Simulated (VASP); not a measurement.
Set up this calculation in VASP 6.6.1, as the native input.

```
Task                   : single point
Functional             : LDA
Potentials or basis    : VASP PAW LDA potentials, release 64 (Si)
Cutoff                 : 520 eV
k mesh                 : 11 × 11 × 11
Occupations            : fermi-dirac, width 0.05 eV
Spin                   : no spin polarisation
Dipole correction      : no
Further INCAR settings : ALGO = Normal; EDIFF = 1e-06; NBANDS = 11
```

The structure of Si lies in POSCAR:

```
Si
1.0
   -2.4178816084      2.4178816084      1.3553360359
    2.4178816084     -2.4178816084      1.3553360359
    2.4178816084      2.4178816084     -1.3553360359
Si
2
Direct
    0.5000000000      0.5000000000      0.0000000000
    0.2500000000      0.7500000000      0.5000000000
```

The input as run:

INCAR

```
PREC = Accurate ; ENCUT = 520
EDIFF = 1E-6 ; ISMEAR = -1
SIGMA = 0.05 ; LREAL = F
LASPH = T ; NELM = 100
ALGO = Normal ; ISIF = 2
LWAVE = F ; LCHARG = T
LELF = T ; LVHAR = T
NBANDS = 11
```

KPOINTS

```
regular mesh
0
Gamma
  11 11 11
```

Potentials or basis: VASP PAW LDA potentials, release 64 (Si).

Launch:

```bash
$ cat potpaw_LDA.64/Si/POTCAR > POTCAR
$ mpirun -np 1 vasp_std > vasp.out
```

Results of the run:

- Pressure: -6.5 GPa
- Band gap on the k mesh: zero (bands 4 and 5 overlap by 5.70 eV)

Caveat: the cell stands under tension.

Wall time 18 s on 1 thread of Intel(R) Xeon(R) Platinum 8488C (Sapphire Rapids) (shared host), peak memory 0.15 GiB.
